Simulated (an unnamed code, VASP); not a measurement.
**Al2O3 (amorphous Al2O3) in two plane-wave programs**

Wanted: the spread between two codes on one cell, functional and k mesh. The cell is taken from a series of runs on this material, whose earlier steps may have relaxed, scaled, displaced or heated it; both programs get it as it stands.

Method: plane waves, with VASP 6.6.1 beside it; PBE, in the unnamed code.

### 1. The starting structure

The cell holds 155 atoms: 62 Al and 93 O. Cell: a = 12.259 Å, b = 12.259 Å, c = 12.259 Å, α = 90.0°, β = 90.0°, γ = 90.0°. As first built, before any earlier steps moved the atoms or strained the cell (in the runner's words): 155 atoms (62 Al, 93 O) placed at random at 2.85 g/cm^3, melted at 5000 K for 10 ps at fixed volume with the Morse and Coulomb pair potential with partial charges (Pedone, Malavasi, Menziani, Cormack and Segre, J. Phys. Chem. B 110, 11780 (2006)). Quenched from 5000 K to 300 K at 20 K/ps and fixed volume, held 5 ps, then minimised at fixed cell.

### 2. VASP: single point, PBE

With cell and atoms fixed, the geometry can't cause a difference; cores, projectors, grids and the points listed under the comparison can.

Lines of VASP's logs that name or quote its potential files are left out.

The input, INCAR:

```
SYSTEM = Al2O3
PREC = Accurate
ENCUT = 600
EDIFF = 1E-06
NELM = 120
ISMEAR = 0
SIGMA = 0.01
LREAL = Auto
ALGO = Normal
GGA = PE
NBANDS = 480
LORBIT = 11
LWAVE = .FALSE.
LCHARG = .FALSE.
ISIF = 2
LASPH = .TRUE.
GGA_COMPAT = .FALSE.
EFERMI = MIDGAP
```

The input, POSCAR:

```
Al2O3
1.0
   12.2588000000      0.0000000000      0.0000000000
    0.0000000000     12.2588000000      0.0000000000
    0.0000000000      0.0000000000     12.2588000000
Al O
62 93
Direct
    0.9286900000      0.9981600000      0.3697800000
    0.4026000000      0.7804500000      0.8988000000
    0.0217100000      0.5293100000      0.2425500000
    0.8723100000      0.3506200000      0.6495600000
    0.2377100000      0.6286000000      0.0196700000
    0.0627000000      0.3249300000      0.3871100000
    0.9403800000      0.1905700000      0.1796300000
    0.8842400000      0.8271300000      0.5778300000
    0.7329000000      0.6015800000      0.9686700000
    0.8419200000      0.5995500000      0.7705300000
    0.5122300000      0.0599700000      0.7122500000
    0.9877500000      0.5834500000      0.9888700000
    0.8112200000      0.6067500000      0.2052900000
    0.0858300000      0.2406300000      0.6435100000
    0.3664000000      0.5590700000      0.3784700000
    0.1399800000      0.0978100000      0.2215500000
    0.0710700000      0.4653000000      0.7827600000
    0.3249700000      0.2140700000      0.6607700000
    0.9016300000      0.0954900000      0.9348000000
    0.2999800000      0.9937700000      0.5694500000
    0.6399600000      0.4295000000      0.1710000000
    0.8750900000      0.5053700000      0.4545500000
    0.7891800000      0.0232800000      0.1767400000
    0.5158200000      0.3365600000      0.6538400000
    0.4093100000      0.7505700000      0.1989400000
    0.6783200000      0.2015900000      0.2431800000
    0.1335500000      0.8495800000      0.7020100000
    0.5283300000      0.9787000000      0.2016100000
    0.2417300000      0.3700200000      0.2108900000
    0.2648000000      0.6153000000      0.7781400000
[... 119 atom lines left out ...]
    0.2111300000      0.0460800000      0.1045100000
    0.4322200000      0.7897400000      0.7610100000
    0.4178100000      0.3591100000      0.8952000000
    0.8816500000      0.0741900000      0.0774000000
    0.8281600000      0.9548600000      0.6333100000
    0.6607400000      0.0757500000      0.7501200000
```

The input, KPOINTS:

```
Automatic mesh
0
Gamma
1 1 1
0 0 0
```

Potentials, in the order of the species: Al and O (PBE family, release 64).

Command:

```bash
$ export OMP_NUM_THREADS=3
$ mpirun -np 1 vasp_gam
```

Numbers of over 12 decimals in the logs are rounded to 6 here.

What it wrote:

```text
[banner, memory and clock lines left out]
running    1 mpi-ranks, on    1 nodes
[...]
Offloading initialized ...    1 GPUs detected
[...]
LDA part: xc-table for (Slater+PW92), standard interpolation
 POSCAR, INCAR and KPOINTS ok, starting setup
[...]
entering main loop
       N       E                     dE             d eps       ncg     rms          rms(c)
DAV:   1     0.681264882012E+04    0.68126E+04   -0.46640E+05   976   0.170E+03
DAV:   2    -0.663637999299E+03   -0.74763E+04   -0.72128E+04  1192   0.376E+02
DAV:   3    -0.129294902950E+04   -0.62931E+03   -0.62470E+03  1128   0.114E+02
DAV:   4    -0.130592503658E+04   -0.12976E+02   -0.12921E+02  1136   0.178E+01
[...]
DAV:  18    -0.113977886121E+04    0.16317E-06   -0.22849E-05  1112   0.848E-03    0.116E-02
DAV:  19    -0.113977885978E+04    0.14286E-05   -0.99118E-06  1032   0.679E-03    0.680E-03
DAV:  20    -0.113977885983E+04   -0.53245E-07   -0.51182E-06  1088   0.420E-03
   1 F= -.11397789E+04 E0= -.11397789E+04  d E =0.000000E+00
```

OUTCAR, selected parts (step 2):

```text
  FREE ENERGIE OF THE ION-ELECTRON SYSTEM (eV)
  ---------------------------------------------------
  free  energy   TOTEN  =     -1139.7788598341 eV

  energy  without entropy=    -1139.7788598341  energy(sigma->0) =    -1139.77885983

[... 1 further part left out ...]
```

The run ends at a pressure of -1.15 GPa, with forces up to 0.036 eV/Å.

### 3. The unnamed code: single point, PBE

The unnamed code runs on its PAW soft_1 files.

The same cell, functional and mesh now go to the unnamed code, which takes its cutoff from its data sets.

The input, input.yaml:

```yaml
crystal:
  lattice:
    - [12.2588, 0.0, 0.0]
    - [0.0, 12.2588, 0.0]
    - [0.0, 0.0, 12.2588]
  atoms:
    - { symbol: Al, position: [0.92869, 0.99816, 0.36978] }
    - { symbol: Al, position: [0.4026, 0.78045, 0.8988] }
    - { symbol: Al, position: [0.02171, 0.52931, 0.24255] }
    - { symbol: Al, position: [0.87231, 0.35062, 0.64956] }
    - { symbol: Al, position: [0.23771, 0.6286, 0.01967] }
    - { symbol: Al, position: [0.0627, 0.32493, 0.38711] }
    - { symbol: Al, position: [0.94038, 0.19057, 0.17963] }
    - { symbol: Al, position: [0.88424, 0.82713, 0.57783] }
    - { symbol: Al, position: [0.7329, 0.60158, 0.96867] }
    - { symbol: Al, position: [0.84192, 0.59955, 0.77053] }
    - { symbol: Al, position: [0.51223, 0.05997, 0.71225] }
    - { symbol: Al, position: [0.98775, 0.58345, 0.98887] }
    - { symbol: Al, position: [0.81122, 0.60675, 0.20529] }
    - { symbol: Al, position: [0.08583, 0.24063, 0.64351] }
    - { symbol: Al, position: [0.3664, 0.55907, 0.37847] }
    - { symbol: Al, position: [0.13998, 0.09781, 0.22155] }
    - { symbol: Al, position: [0.07107, 0.4653, 0.78276] }
    - { symbol: Al, position: [0.32497, 0.21407, 0.66077] }
    - { symbol: Al, position: [0.90163, 0.09549, 0.9348] }
    - { symbol: Al, position: [0.29998, 0.99377, 0.56945] }
    - { symbol: Al, position: [0.63996, 0.4295, 0.171] }
    - { symbol: Al, position: [0.87509, 0.50537, 0.45455] }
    - { symbol: Al, position: [0.78918, 0.02328, 0.17674] }
    - { symbol: Al, position: [0.51582, 0.33656, 0.65384] }
    - { symbol: Al, position: [0.40931, 0.75057, 0.19894] }
    - { symbol: Al, position: [0.67832, 0.20159, 0.24318] }
    - { symbol: Al, position: [0.13355, 0.84958, 0.70201] }
    - { symbol: Al, position: [0.52833, 0.9787, 0.20161] }
    - { symbol: Al, position: [0.24173, 0.37002, 0.21089] }
    - { symbol: Al, position: [0.2648, 0.6153, 0.77814] }
[... 119 atom lines left out ...]
    - { symbol: O, position: [0.21113, 0.04608, 0.10451] }
    - { symbol: O, position: [0.43222, 0.78974, 0.76101] }
    - { symbol: O, position: [0.41781, 0.35911, 0.8952] }
    - { symbol: O, position: [0.88165, 0.07419, 0.0774] }
    - { symbol: O, position: [0.82816, 0.95486, 0.63331] }
    - { symbol: O, position: [0.66074, 0.07575, 0.75012] }
kpoints:
  mp_grid: { grid: [1, 1, 1] }
hamiltonian:
  xc: pbe
  pseudopotentials: { kind: paw, paw: { folder: soft_1 } }
scf:
  occupations: { method: fixed }
output:
  forces: true
  stress: true
  populations: true
  dos:
    method: { smearing: { sigma: 0.15 } }
    de: 0.1
    projected: { site_lists: { Al: [Al], O: [O] } }
  eigenvalues: true
  write_density: true
  write_potential: true
  volumetric_format: npy
  elf: true
```

Command:

```bash
$ dft run input.yaml --threads 4 --pin off --max-ram 8192MiB --backend cpu --events-out ev --progress --plain --runs-dir out
```

What it wrote:

```text
Engine: dft, aarch64-unknown-linux-gnu
Pseudopotentials: kind: paw
Pseudopotential: Al, paw, valence charge 3, recommended cutoff 420 eV (normal), soft_1/Al.paw
Pseudopotential: O, paw, valence charge 6, recommended cutoff 420 eV (normal), soft_1/O.paw
Functional definition: PBE
  parameter kappa = 0.804
  parameter beta = 0.066725
  exchange = pbe_x(kappa = kappa, mu = beta*pi^2/3)
  correlation = pbe_c(beta = beta)
Crystal: 155 atoms, lattice volume = 1842.230 Å³
Basis set: ecut = 420 eV, 36041 PW (Γ), exchange–correlation on 180×180×180 points (8 copies of the dense FFT grid, shifted against one another)
Bands: 527, of which v1, the nominal top of the filled ones, is band 372 counted from 1 (371 counted from 0)
Symmetry: 1 space group operations
Space group: P1 (ITA 1), of the structure as read, at distance tolerance 1.2e-4 Å
k-points: 1
Non-local potential: Al, projectors of the file, l = 0: 2, l = 1: 2, l = 2: 1
Non-local potential: O, projectors of the file, l = 0: 2, l = 1: 2, l = 2: 1
PAW form: soft (Blöchl's): semilocal exchange-correlation on the pseudo side does not see the compensation charge
PAW one-centre angular grid: Al, 110 points (default); XC on 64 Gauss nodes
PAW one-centre angular grid: O, 110 points (default); XC on 64 Gauss nodes
Initial density: superposition of atomic densities (chi_scale 0.1, normalization cell, long waves kept (reshape's long-wave potential 0.07 eV rms))
Initial wavefunctions: pseudopotential atomic-orbital guess
Functional: x = pbe(κ = 0.804, μ = 0.219515), c = pbe(β = 0.066725)
SCF iter   1: F=—  HF=-86389.894230 eV  |F-HF|=—  |Δ(HF+E_count)|=         —  Δρ=1.24e-1  dr2=2.96e2  ethr=3.10e-3  ⟨swp⟩=5.0  Hψ=1803  notcnv=0  defer=151
preconditioner: auto → Resta (q_TF=auto, 2.346 Å⁻¹)  ε∞=3.0  [insulator: Δε(μ)=5.400 eV  Ē_g=16.676 eV  n_scr=388 (ndim 8)  ℏωp=23.6 eV  f_vac=0.033  ε∞_Penn≈3.0]
SCF iter   2: F=—  HF=-86312.577160 eV  |F-HF|=—  |Δ(HF+E_count)|=    7.73e1  Δρ=4.52e-2  dr2=1.89e1  ethr=3.10e-3  ⟨swp⟩=3.0  Hψ=998  notcnv=0  defer=151
SCF iter   3: F=—  HF=-86309.855633 eV  |F-HF|=—  |Δ(HF+E_count)|=    2.72e0  Δρ=2.20e-2  dr2=6.43e0  ethr=2.54e-3  ⟨swp⟩=2.0  Hψ=611  notcnv=0  defer=151
SCF iter   4: F=—  HF=-86309.686068 eV  |F-HF|=—  |Δ(HF+E_count)|=   1.70e-1  Δρ=5.65e-3  dr2=4.66e-1  ethr=8.65e-4  ⟨swp⟩=3.0  Hψ=663  notcnv=0  defer=153
SCF iter   5: F=—  HF=-86309.637305 eV  |F-HF|=—  |Δ(HF+E_count)|=   4.88e-2  Δρ=1.65e-3  dr2=5.07e-2  ethr=6.26e-5  ⟨swp⟩=2.0  Hψ=908  notcnv=0  defer=152
SCF iter   6: F=—  HF=-86309.685125 eV  |F-HF|=—  |Δ(HF+E_count)|=   4.78e-2  Δρ=6.44e-4  dr2=7.94e-3  ethr=6.81e-6  ⟨swp⟩=3.0  Hψ=677  notcnv=0  defer=153
SCF iter   7: F=—  HF=-86309.689676 eV  |F-HF|=—  |Δ(HF+E_count)|=   4.55e-3  Δρ=3.90e-4  dr2=2.35e-3  ethr=1.07e-6  ⟨swp⟩=2.0  Hψ=753  notcnv=0  defer=153
SCF iter   8: F=—  HF=-86309.689754 eV  |F-HF|=—  |Δ(HF+E_count)|=   7.82e-5  Δρ=7.77e-5  dr2=1.25e-4  ethr=3.16e-7  ⟨swp⟩=2.0  Hψ=752  notcnv=0  defer=153
SCF iter   9: F=—  HF=-86309.689887 eV  |F-HF|=—  |Δ(HF+E_count)|=   1.33e-4  Δρ=5.54e-5  dr2=4.54e-5  ethr=1.68e-8  ⟨swp⟩=2.0  Hψ=705  notcnv=0  defer=153
SCF iter  10: F=—  HF=-86309.693924 eV  |F-HF|=—  |Δ(HF+E_count)|=   4.04e-3  Δρ=1.55e-5  dr2=4.49e-6  ethr=6.10e-9  ⟨swp⟩=2.0  Hψ=821  notcnv=0  defer=148
SCF iter  11: F=—  HF=-86309.693924 eV  |F-HF|=—  |Δ(HF+E_count)|=   3.57e-7  Δρ=4.55e-6  dr2=5.09e-7  ethr=6.03e-10  ⟨swp⟩=2.0  Hψ=664  notcnv=0  defer=148
SCF iter  12: F=—  HF=-86309.693924 eV  |F-HF|=—  |Δ(HF+E_count)|=   1.67e-7  Δρ=5.05e-6  dr2=3.55e-7  ethr=1.34e-11  ⟨swp⟩=23.0  Hψ=5422  notcnv=0
SCF iter  13: F=-86309.693924 eV  HF=-86309.693924 eV  |F-HF|=6.52e-9  |Δ(HF+E_count)|=   8.36e-8  Δρ=9.92e-7  dr2=1.62e-8  ethr=1.34e-11  ⟨swp⟩=6.0  Hψ=2986  notcnv=0
SCF 1 converged in 13 iterations: F = -86309.693924 eV  dr2 = 1.62e-8
  greatest PAW one-centre occupation: 0.863 electrons in one spin orbital (limit 2), on the O atom at site 119 (counted from 0), in its partial waves of l = 0
[...]
-0.526185       0.714610      -0.795213
  P = ⅓ Tr σ = -0.8578 GPa (-8.578 kbar)
--- Band table (eV) ---
  k-point 0: bands = [... 368 lower, 4.0797, 4.2033, 4.2910, 4.6099, 7.7354, 9.1026, 9.2201, 9.3335, ... 151 higher]
--- Löwdin populations: 155 sites ---
  site symbol       q [e]
     0     Al      1.6235
     1     Al      1.6711
     2     Al      1.6486
     3     Al      1.6365
     4     Al      1.6466
     5     Al      1.6471
     6     Al      1.6990
     7     Al      1.6627
     8     Al      1.6468
     9     Al      1.6481
    10     Al      1.6672
    11     Al      1.6416
    12     Al      1.6148
    13     Al      1.6546
    14     Al      1.6078
    15     Al      1.6364
    16     Al      1.6677
    17     Al      1.6414
    18     Al      1.6227
    19     Al      1.6130
    20     Al      1.6541
    21     Al      1.6689
    22     Al      1.6052
    23     Al      1.6466
[...]
147      O      6.8525
   148      O      6.8738
   149      O      6.8315
   150      O      6.8641
   151      O      6.8563
   152      O      6.8269
   153      O      6.8234
   154      O      6.8303
  spilling = 0.008316 (of n_electrons = 744.000000)
```

Elapsed: 65 s, on 4 threads of Arm Neoverse V1, shared host; peak memory 2.7 GiB.

### 4. Comparison

Known differences besides the potentials themselves: fixed occupations in the unnamed code, narrow Gaussian smearing in VASP; the cutoff is 420 eV in the unnamed code and 600 eV in VASP (PREC = Accurate, projectors in real space). Total energies have different zeros and are not compared.

The two programs side by side:

```
              quantity  unnamed  VASP  difference
        pressure (GPa)   -0.86  -1.15       +0.29
gap on the k mesh (eV)   3.126  3.114      +0.012
```

The largest component of a force difference here is 34 meV/Å. A gap on the mesh is an upper bound, since the band edges may lie between its points.

### 5. Outcome

| Item | Value |
| --- | --- |
| difference in gap on the k mesh (single point, PBE) | 0.012 eV |
| r.m.s. force difference (single point, PBE) | 7.9 meV/Å |

In words: The r.m.s. force difference is 7.9 meV/Å (single point, PBE), within the 12 meV/Å picked in this series as the mark of a large difference. How closely two codes agree says nothing of how well the functional describes the real material.

[Lines on the potential files, build, host, timing and source positions are cut from VASP's logs without a mark.]

[Logs are printed without paths, hosts, clocks, repeated set-up lines and the standing remarks that a program may print on its own settings, such as how far it seeks lower states.]

[Hosts, paths, dates, database ids (printed as entryN), source tags and the programs' standing remarks are cut or masked in the printed files.]

[VASP runs that did not converge can be left out without a line of their own.]
